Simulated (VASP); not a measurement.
# W: convergence, self-consistent run

W, I4/mmm (no. 139), 1 atom in the cell. SCAN; PAW potentials W_sv (PBE set). VASP 6.6.1.

Wanted: stress within 0.2 GPa.

What the run is for: stress; Accuracy asked: standard.

POSCAR:
```
W
1.0
   -1.5823450000      1.5823450000      1.5981684500
    1.5823450000     -1.5823450000      1.5981684500
    1.5823450000      1.5823450000     -1.5981684500
W
1
Direct
    0.0000000000      0.0000000000      0.0000000000
```

The series start from Plane-wave cutoff (eV): 290; Smearing width (eV): 0.1; k-point mesh: 16 × 16 × 16; Precision mode (PREC): Accurate; Electronic threshold (eV): 1e-6; Bands in all (NBANDS): 16; Aspherical gradient terms in the spheres (LASPH): yes; Electronic algorithm: ALGO=Normal; Delay and inner steps: defaults; Support grid and gradient cutoff: ADDGRID=False GGA_COMPAT=False. Each series keeps the choices made before it, and each single choice may use up half of a tolerance.

## Plane-wave cutoff (eV)

| Plane-wave cutoff (eV) | Stress, largest deviation (GPa) | SCF iterations | Time (s) |
|---|---|---|---|
| 180 | 27.88 | 23 | 27 |
| 220 | 3.18 | 25 | 48 |
| 260 | 1.41 | 22 | 37 |
| 290 | 0.46 | 21 | 62 |
| 340 | 0.57 | 25 | 144 |
| 390 | 0.25 | 25 | 174 |
| 470 | 0.15 | 26 | 184 |
| 590 (reference) | 0.00 | 25 | 210 |

Chosen: 590; the next looser run is off by more than half of the tolerance, so convergence isn't shown beyond this value.

## Smearing width (eV)

| Smearing width (eV) | Stress, largest deviation (GPa) | SCF iterations | Time (s) |
|---|---|---|---|
| 0.4 | 0.33 | 23 | 168 |
| 0.3 | 0.62 | 21 | 147 |
| 0.2 | 0.27 | 25 | 171 |
| 0.15 | 0.26 | 25 | 186 |
| 0.1 | 0.22 | 25 | 210 |
| 0.05 (reference) | 0.00 | 26 | 190 |

Chosen: 0.05; the next looser run is off by more than half of the tolerance, so convergence isn't shown beyond this value.

These runs use the 16 × 16 × 16 mesh.

## k-point mesh

| k-point mesh | Stress, largest deviation (GPa) | SCF iterations | Time (s) |
|---|---|---|---|
| 5 × 5 × 5 | 0.38 | 23 | 17 |
| 7 × 7 × 7 | 3.80 | 26 | 30 |
| 9 × 9 × 9 | 0.80 | 24 | 45 |
| 11 × 11 × 11 | 0.14 | 26 | 70 |
| 13 × 13 × 13 | 0.64 | 23 | 88 |
| 16 × 16 × 16 | 0.34 | 26 | 190 |
| 19 × 19 × 19 (reference) | 0.00 | 23 | 240 |

Chosen: 19 × 19 × 19; the next looser run is off by more than half of the tolerance, so convergence isn't shown beyond this value.

## Precision mode (PREC)

| Precision mode (PREC) | Stress, largest deviation (GPa) | SCF iterations | Time (s) |
|---|---|---|---|
| SingleN | 0.49 | 25 | 93 |
| Normal | 0.20 | 23 | 81 |
| Accurate (reference) | 0.00 | 23 | 240 |

Chosen: Accurate; the one before it in the list is off by more than half of the tolerance.

## Electronic threshold (eV)

| Electronic threshold (eV) | Stress, largest deviation (GPa) | SCF iterations | Time (s) |
|---|---|---|---|
| 0.001 | 4.03 | 14 | 202 |
| 0.0001 | 1.56 | 17 | 211 |
| 1e-5 | 0.48 | 20 | 252 |
| 1e-6 | 0.01 | 23 | 240 |
| 1e-7 (reference) | 0.00 | 26 | 324 |

Chosen: 1e-6, the loosest value from which every tighter one stays within half of the tolerance.

## Bands in all (NBANDS)

| Bands in all (NBANDS) | Stress, largest deviation (GPa) | SCF iterations | Time (s) |
|---|---|---|---|
| 8 | 0.10 | 25 | 168 |
| 9 | 0.02 | 27 | 214 |
| 11 | 0.03 | 26 | 278 |
| 13 | 0.00 | 27 | 391 |
| 16 | 0.01 | 23 | 240 |
| 25 (reference) | 0.00 | 23 | 531 |

Chosen: 8.

## Aspherical gradient terms in the spheres (LASPH)

| Aspherical gradient terms in the spheres (LASPH) | Stress, largest deviation (GPa) | SCF iterations | Time (s) |
|---|---|---|---|
| yes | 0.00 | 25 | 168 |
| no | 0.42 | 25 | 186 |

Chosen: yes; no other choice that stays within half of the tolerance saves 30 % of the time.

## Electronic algorithm

| Electronic algorithm | Stress, largest deviation (GPa) | SCF iterations | Time (s) |
|---|---|---|---|
| ALGO=Normal | 0.00 | 25 | 168 |
| ALGO=Fast | 0.10 | 27 | 297 |
| ALGO=VeryFast | 1.36 | 40 | 415 |
| ALGO=All ISEARCH=1 | 0.03 | 22 | 222 |
| ALGO=All ISEARCH=0 | 0.03 | 22 | 187 |
| ALGO=Damped TIME=0.4 | no result | 120 | 655 |
| ALGO=Damped TIME=0.1 | no result | 120 | 599 |

Chosen: ALGO=Normal.

All of these runs have EDIFF = 1e-6, as chosen above.

## All choices together

| Input | Stress, largest deviation (GPa) | Time (s) |
|---|---|---|
| the program's defaults (naive) | 5.45 | 1.6 |
| chosen settings | 0.11 | 168 |
| reference settings throughout | 0.00 | 480 |

The chosen settings stay within the tolerance of the reference run, but the reference itself isn't shown to be converged in: Plane-wave cutoff (eV), Smearing width (eV), k-point mesh.

Values of the reference run: Stress: -5.622, 0, 0, 0, -5.622, 0, 0, 0, -9.021 GPa.

## The input

INCAR:
```
ADDGRID = F ; ALGO = Normal
EDIFF = 1E-6 ; ENCUT = 590
GGA_COMPAT = F ; ISIF = 2
ISMEAR = 1 ; KPAR = 2
LASPH = T ; LCHARG = F
LMIXTAU = T ; LREAL = F
LWAVE = F ; METAGGA = SCAN
NBANDS = 8 ; NELM = 120
PREC = Accurate ; SIGMA = 0.05
```

KPOINTS:
```
Automatic mesh
0
Gamma
  19 19 19
  0 0 0
```

Commands:
```
cat potpaw_PBE.64/W_sv/POTCAR > POTCAR
mpirun -np 2 vasp_std > vasp.out
```

The chosen input took VASP 6.6.1 168 s on 2 cores (Intel Xeon Platinum 8488C (Sapphire Rapids)), a shared host.

## An input that fails: too few bands

VASP's message: The number of bands is not sufficient to hold all electrons. I am sorry, but this calculation does not make sense. If you want to calculate only selected states, you need to set either EFERMI or EREF. EREF specifies around which energy states are supposed to be calculated. I found NBANDS = 6, NELECT = ….

Changes against the starting input:
```
- NELM = 120
- NBANDS = 16
+ NELM = 84
+ NBANDS = 6
```
